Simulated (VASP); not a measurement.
# BeAu (P2_13) in VASP: single point with PBE

Aim: the single point of BeAu with PBE.

Everything below comes from runs of VASP 6.6.1. Logs are shortened: lines on timing, memory, paths and dates and some standing lists are left out, and cuts for length are marked.

## (1) The crystal as given

It takes space group P2_13 (No. 198, cubic). Conventional cell: a = 4.643 Å, b = 4.643 Å, c = 4.643 Å, α = 90.00°, β = 90.00°, γ = 90.00°. Around Au (site symmetry 3) lie 7 Be at 2.46 to 2.52 Å. Be (site symmetry 3) has 7 Au at 2.46 to 2.52 Å as nearest neighbours.

## (2) Single point, PBE

Input file INCAR:

```
ALGO     = Normal         # electronic algorithm
EDIFF    = 1E-7           # SCF threshold, eV
ENCUT    = 520            # plane-wave cutoff, eV
GGA      = PE             # functional
ISIF     = 2              # what is computed and relaxed
ISMEAR   = -1             # smearing method
LASPH    = True           # aspherical terms in the spheres
LCHARG   = True           # write CHGCAR
LELF     = True           # ELF
LREAL    = False          # projectors in reciprocal space
LVHAR    = True         
LWAVE    = False          # write WAVECAR
NBANDS   = 36             # bands
NELM     = 100            # most SCF steps
PREC     = Accurate       # precision mode
SIGMA    = 0.1            # smearing width, eV
```

Input file KPOINTS:

```
k-points
0
Gamma
  7 7 7
```

Input file POSCAR:

```
BeAu
1.0
    4.6427660000      0.0000000000      0.0000000000
    0.0000000000      4.6427660000      0.0000000000
    0.0000000000      0.0000000000      4.6427660000
Au Be
4 4
Direct
    0.1500000000      0.1500000000      0.1500000000
    0.3500000000      0.8500000000      0.6500000000
    0.6500000000      0.3500000000      0.8500000000
    0.8500000000      0.6500000000      0.3500000000
    0.8440000000      0.8440000000      0.8440000000
    0.6560000000      0.1560000000      0.3440000000
    0.3440000000      0.6560000000      0.1560000000
    0.1560000000      0.3440000000      0.6560000000
```

Potentials or basis: VASP PAW PBE potentials, release 64 (Au, Be).

On the command line:

```sh
> cat potpaw_PBE.64/Au/POTCAR potpaw_PBE.64/Be/POTCAR > POTCAR
> mpirun -np 1 vasp_std > vasp.out
```

OUTCAR:

```text
EDIFF = 1E-7
   ENCUT = 520
   GGA = PE
   ISIF = 2
   ISMEAR = -1
   LASPH = True
   LREAL = False
   NELM = 100
   PREC = Accurate

 ion  position               nearest neighbor table
   1  0.150  0.150  0.150-   5 2.46   6 2.46   7 2.46   8 2.46   7 2.52   8 2.52   6 2.52   3 2.86
                             4 2.86   2 2.86   2 2.86   4 2.86   3 2.86
   2  0.350  0.850  0.650-   6 2.46   5 2.46   7 2.46   8 2.46   7 2.52   8 2.52   5 2.52   1 2.86
                             1 2.86   3 2.86   3 2.86   4 2.86   4 2.86
   3  0.650  0.350  0.850-   7 2.46   6 2.46   5 2.46   8 2.46   8 2.52   6 2.52   5 2.52   1 2.86
                             4 2.86   2 2.86   2 2.86   4 2.86   1 2.86
   4  0.850  0.650  0.350-   8 2.46   6 2.46   7 2.46   5 2.46   6 2.52   5 2.52   7 2.52   1 2.86
                             3 2.86   2 2.86   1 2.86   2 2.86   3 2.86
   5  0.844  0.844  0.844-   1 2.46   2 2.46   3 2.46   4 2.46   3 2.52   4 2.52   2 2.52
   6  0.656  0.156  0.344-   2 2.46   1 2.46   3 2.46   4 2.46   3 2.52   4 2.52   1 2.52
   7  0.344  0.656  0.156-   3 2.46   2 2.46   1 2.46   4 2.46   4 2.52   2 2.52   1 2.52
   8  0.156  0.344  0.656-   4 2.46   2 2.46   3 2.46   1 2.46   2 2.52   1 2.52   3 2.52

  LATTYP: Found a simple cubic cell.
 ALAT       =     4.6427660000

  Lattice vectors:

 A1 = (   4.6427660000,   0.0000000000,   0.0000000000)
 A2 = (   0.0000000000,   4.6427660000,   0.0000000000)
 A3 = (   0.0000000000,   0.0000000000,   4.6427660000)

Analysis of symmetry for initial positions (statically):
=====================================================================
 Subroutine PRICEL returns:
 Original cell was already a primitive cell.

 Routine SETGRP: Setting up the symmetry group for a
 simple cubic supercell.

 Subroutine GETGRP returns: Found 12 space group operations
 (whereof  3 operations were pure point group operations)
 out of a pool of 48 trial point group operations.

The static configuration has the point symmetry C_3 .
 The point group associated with its full space group is T   .

Analysis of symmetry for dynamics (positions and initial velocities):
=====================================================================
 Subroutine PRICEL returns:
 Original cell was already a primitive cell.

 Routine SETGRP: Setting up the symmetry group for a
 simple cubic supercell.

 Subroutine GETGRP returns: Found 12 space group operations
 (whereof  3 operations were pure point group operations)
 out of a pool of 48 trial point group operations.

The dynamic configuration has the point symmetry C_3 .
 The point group associated with its full space group is T   .

 Subroutine INISYM returns: Found 12 space group operations
 (whereof  3 operations are pure point group operations),
 and found     1 'primitive' translations

----------------------------------------------------------------------------------------

                                     Primitive cell

  volume of cell :     100.0761

  direct lattice vectors                    reciprocal lattice vectors
     4.642766000  0.000000000  0.000000000     0.215388844  0.000000000  0.000000000
     0.000000000  4.642766000  0.000000000     0.000000000  0.215388844  0.000000000
     0.000000000  0.000000000  4.642766000     0.000000000  0.000000000  0.215388844

  length of vectors
     4.642766000  4.642766000  4.642766000     0.215388844  0.215388844  0.215388844

  position of ions in fractional coordinates (direct lattice)
     0.150000000  0.150000000  0.150000000
     0.350000000  0.850000000  0.650000000
     0.650000000  0.350000000  0.850000000
     0.850000000  0.650000000  0.350000000
     0.844000000  0.844000000  0.844000000
     0.656000000  0.156000000  0.344000000
     0.344000000  0.656000000  0.156000000
     0.156000000  0.344000000  0.656000000

  ion indices of the primitive-cell ions
   primitive index   ion index
                 1           1
                 2           2
                 3           3
                 4           4
                 5           5
                 6           6
                 7           7
                 8           8

----------------------------------------------------------------------------------------

 KPOINTS: k-points

Automatic generation of k-mesh.
 Grid dimensions read from file:
 generate k-points for:    7    7    7

 Generating k-lattice:

  Cartesian coordinates                     Fractional coordinates (reciprocal lattice)
     0.030769835  0.000000000  0.000000000     0.142857143  0.000000000  0.000000000
     0.000000000  0.030769835  0.000000000     0.000000000  0.142857143  0.000000000
     0.000000000  0.000000000  0.030769835     0.000000000  0.000000000  0.142857143

  Length of vectors
     0.030769835  0.030769835  0.030769835

  Shift w.r.t. Gamma in fractional coordinates (k-lattice)
     0.000000000  0.000000000  0.000000000

 Subroutine IBZKPT returns following result:
 ===========================================

 Found     24 irreducible k-points:

 Following reciprocal coordinates:
            Coordinates               Weight
  0.000000  0.000000  0.000000      1.000000
  0.142857  0.000000  0.000000      6.000000
  0.285714  0.000000  0.000000      6.000000
  0.428571  0.000000  0.000000      6.000000
  0.142857  0.142857  0.000000     12.000000
  0.285714  0.142857  0.000000     12.000000
[... 16 lines left out ...]
  0.428571  0.428571  0.285714     24.000000
  0.428571  0.428571  0.428571      8.000000
   k-points           NKPTS =     24   k-points in BZ     NKDIM =     24   number of bands    NBANDS=     36
   number of dos      NEDOS =    301   number of ions     NIONS =      8
   total plane-waves  NPLWV =  46656
   dimension x,y,z NGX =    36 NGY =   36 NGZ =   36
   dimension x,y,z NGXF=    72 NGYF=   72 NGZF=   72
   ions per type =               4   4
   NGX,Y,Z   is equivalent  to a cutoff of  12.89, 12.89, 12.89 a.u.
   NGXF,Y,Z  is equivalent  to a cutoff of  25.78, 25.78, 25.78 a.u.
 SYSTEM =  unknown system
   PREC   = accura    normal or accurate (medium, high low for compatibility)
   ISTART =      0    job   : 0-new  1-cont  2-samecut
   ICHARG =      2    charge: 1-file 2-atom 10-const
   ISPIN  =      1    spin polarized calculation?
   LNONCOLLINEAR =      F non collinear calculations
   LSORBIT =      F    spin-orbit coupling
   LASPH  =      T    aspherical Exc in radial PAW
   ENCUT  =  520.0 eV  38.22 Ry    6.18 a.u.   8.63  8.63  8.63*2*pi/ulx,y,z
   NELM   =    100;   NELMIN=  2; NELMDL= -5     # of ELM steps
   EDIFF  = 0.1E-06   stopping-criterion for ELM
   LREAL  =      F    real-space projection
   EDIFFG = 0.1E-05   stopping-criterion for IOM
   NSW    =      0    number of steps for IOM
   IBRION =     -1    ionic relax: 0-MD 1-quasi-New 2-CG
   NFREE  =      0    steps in history (QN), initial steepest desc. (CG)
   ISIF   =      2    stress and relaxation
   ISYM   =      2    0-nonsym 1-usesym 2-fastsym
   POTIM  = 0.5000    time-step for ionic-motion
   TEBEG  =    0.0;   TEEND  =   0.0 temperature during run
   PSTRESS=    0.0 pullay stress
   NELECT =      52.0000    total number of electrons
   NUPDOWN=      -1.0000    fix difference up-down
   EMIN   =  10.00;   EMAX   =-10.00  energy-range for DOS
   EFERMI =   0.00;   METHOD = LEGACY
   ISMEAR =    -1;   SIGMA  =   0.10  broadening in eV -4-tet -1-fermi 0-gaus
   EFERMI_NEDOS =   21; number of points for ismear=-14 and -15
   IALGO  =     38    algorithm
   IMIX   =      4    mixing-type and parameters
     AMIX     =   0.40;   BMIX     =  1.00
     AMIX_MAG =   1.60;   BMIX_MAG =  1.00
  volume/ion in A,a.u.               =      12.51        84.42
  Fermi-wavevector in a.u.,A,eV,Ry     =   1.316131  2.487127 23.568026  1.732201
  Thomas-Fermi vector in A             =   2.446265
   LORBIT       =      0    0 simple, 1 ext, 2 COOP (PROOUT), +10 PAW based schemes
   GGA     = PE    functional components
   LHFCALC =     F    Hartree Fock is set to
   AEXX    =    0.0000 exact exchange contribution
   IVDW    =     0    specifies the selected vdW correction
   LEPSILON=     F    determine dielectric tensor
   LRPA    =     F    only Hartree local field effects (RPA)
 non-spin polarized calculation
  energy-cutoff  :      520.00
  volume of cell :      100.08
 maximum number of plane-waves:      2721
 NGX is ok and might be reduce to    36
   NGX = 17   NGY = 17   NGZ = 17

 number of electron      51.9999996 magnetization

 Free energy of the ion-electron system (eV)
  ---------------------------------------------------
  ext. energy  EPLUGINS =         0.00000000
  ---------------------------------------------------
  free energy    TOTEN  =       -29.05254344 eV

  energy without entropy =      -28.99199573  energy(sigma->0) =      -29.02226959

 E-fermi :   9.3278     XC(G=0): -12.0476

 val. band max:        9.3202749467   @ k =  -0.2857   0.4286   0.0000
 cond. band min:       9.3322440888   @ k =   0.1429   0.1429   0.1429
 fundamental gap:      0.0119691420
 Fermi energy:         9.3278246769

 k-point     1 :       0.0000    0.0000    0.0000
  band No.  band energies     occupation
      1      -1.6705      2.00000
      2       1.8253      2.00000
      3       1.8253      2.00000
      4       1.8253      2.00000
      5       2.5251      2.00000
      6       2.5251      2.00000
[... 28 lines left out ...]
     35      14.7963      0.00000
     36      15.5750      0.00000

 k-point     2 :       0.1429    0.0000    0.0000
  band No.  band energies     occupation
      1      -1.5162      2.00000
      2       1.7133      2.00000
      3       1.8119      2.00000
      4       1.8295      2.00000
      5       2.4045      2.00000
      6       2.4609      2.00000
[... 28 lines left out ...]
     35      15.1638      0.00000
     36      15.6255      0.00000

 k-point     3 :       0.2857    0.0000    0.0000
  band No.  band energies     occupation
      1      -1.0630      2.00000
      2       1.3379      2.00000
      3       1.7507      2.00000
      4       1.7819      2.00000
      5       2.2062      2.00000
      6       2.4165      2.00000
[... 28 lines left out ...]
     35      15.3242      0.00000
     36      16.2899      0.00000

 k-point     4 :       0.4286    0.0000    0.0000
  band No.  band energies     occupation
      1      -0.3457      2.00000
      2       0.5404      2.00000
      3       1.6964      2.00000
      4       1.7158      2.00000
      5       2.2402      2.00000
      6       2.3790      2.00000
[... 28 lines left out ...]
     35      15.5327      0.00000
     36      16.3106      0.00000

 k-point     5 :       0.1429    0.1429    0.0000
  band No.  band energies     occupation
      1      -1.3652      2.00000
      2       1.6799      2.00000
      3       1.7296      2.00000
      4       1.8444      2.00000
      5       2.4025      2.00000
      6       2.5059      2.00000
[... 655 lines left out ...]
 k-point    22 :       0.4286    0.2857    0.2857
  band No.  band energies     occupation
      1       0.5105      2.00000
      2       1.0744      2.00000
      3       1.7795      2.00000
      4       1.8783      2.00000
      5       2.0520      2.00000
      6       2.2759      2.00000
[... 28 lines left out ...]
     35      16.2774      0.00000
     36      16.4747      0.00000

 k-point    23 :       0.4286    0.4286    0.2857
  band No.  band energies     occupation
      1       0.8992      2.00000
      2       1.1651      2.00000
      3       1.7015      2.00000
      4       1.7722      2.00000
      5       2.2473      2.00000
      6       2.3957      2.00000
[... 28 lines left out ...]
     35      16.6161      0.00000
     36      16.7292      0.00000

 k-point    24 :       0.4286    0.4286    0.4286
  band No.  band energies     occupation
      1       1.2073      2.00000
      2       1.3542      2.00000
      3       1.6224      2.00000
      4       1.6447      2.00000
      5       2.5030      2.00000
      6       2.5671      2.00000
[... 28 lines left out ...]
     35      16.6044      0.00000
     36      16.6264      0.00000

------------------------ aborting loop because EDIFF is reached ----------------------------------------

  FORCE on cell =-STRESS in cart. coord.  units (eV):
  Direction    XX          YY          ZZ          XY          YZ          ZX
  --------------------------------------------------------------------------------------
  -------------------------------------------------------------------------------------
  Total        4.6306653      4.6306653      4.6306653     -0.0000000      0.0000000      0.0000000
  in kB       74.1350498     74.1350498     74.1350498     -0.0000000      0.0000000      0.0000000
  external PRESSURE =      74.1350498 kB  Pullay stress =       0.0000000 kB

 VOLUME and BASIS-vectors are now :
 -----------------------------------------------------------------------------
  energy-cutoff  :      520.00
  volume of cell :      100.08
      direct lattice vectors                 reciprocal lattice vectors
     4.642766000  0.000000000  0.000000000     0.215388844  0.000000000  0.000000000
     0.000000000  4.642766000  0.000000000     0.000000000  0.215388844  0.000000000
     0.000000000  0.000000000  4.642766000     0.000000000  0.000000000  0.215388844

 POSITION                                       TOTAL-FORCE (eV/Angst)
 -----------------------------------------------------------------------------------
      0.69641      0.69641      0.69641         0.091163      0.091163      0.091163
      1.62497      3.94635      3.01780        -0.091163     -0.091163      0.091163
      3.01780      1.62497      3.94635         0.091163     -0.091163     -0.091163
      3.94635      3.01780      1.62497        -0.091163      0.091163     -0.091163
      3.91849      3.91849      3.91849         0.052974      0.052974      0.052974
      3.04565      0.72427      1.59711        -0.052974     -0.052974      0.052974
      1.59711      3.04565      0.72427         0.052974     -0.052974     -0.052974
      0.72427      1.59711      3.04565        -0.052974      0.052974     -0.052974
 -----------------------------------------------------------------------------------
    total drift:                                0.000000      0.000000     -0.000000

  FREE ENERGIE OF THE ION-ELECTRON SYSTEM (eV)
  ---------------------------------------------------
  free  energy   TOTEN  =       -29.0525434441 eV

  energy  without entropy=      -28.9919957283  energy(sigma->0) =      -29.02226959
```

Run time: 48 s. Hardware: 1 thread of AMD EPYC 9R45 (Zen 5), shared host; peak memory 0.21 GiB.

Results:

```yaml
Free_energy: -29.0525 eV
Pressure: 7.4 GPa
Largest_force: 0.158 eV/Å
Band_gap_on_the_k_mesh: none (metal or under the smearing width)
```

Forces on the atoms (eV/Å):
```
Au   0.091  0.091  0.091
Au  -0.091 -0.091  0.091
Au   0.091 -0.091 -0.091
Au  -0.091  0.091 -0.091
Be   0.053  0.053  0.053
Be  -0.053 -0.053  0.053
Be   0.053 -0.053 -0.053
Be  -0.053  0.053 -0.053
```

Levels at points of the mesh, in eV from the Fermi level:
```csv
k point,band 22,band 23,band 24,band 25,band 26,band 27,band 28,band 29,band 30,band 31
"(0.00, 0.00, 0.00)",-2.39,-2.39,-2.39,-0.39,-0.39,-0.39,4.40,4.40,4.70,4.70
```

Spin-orbit coupling is left out, which matters for the levels of Au.
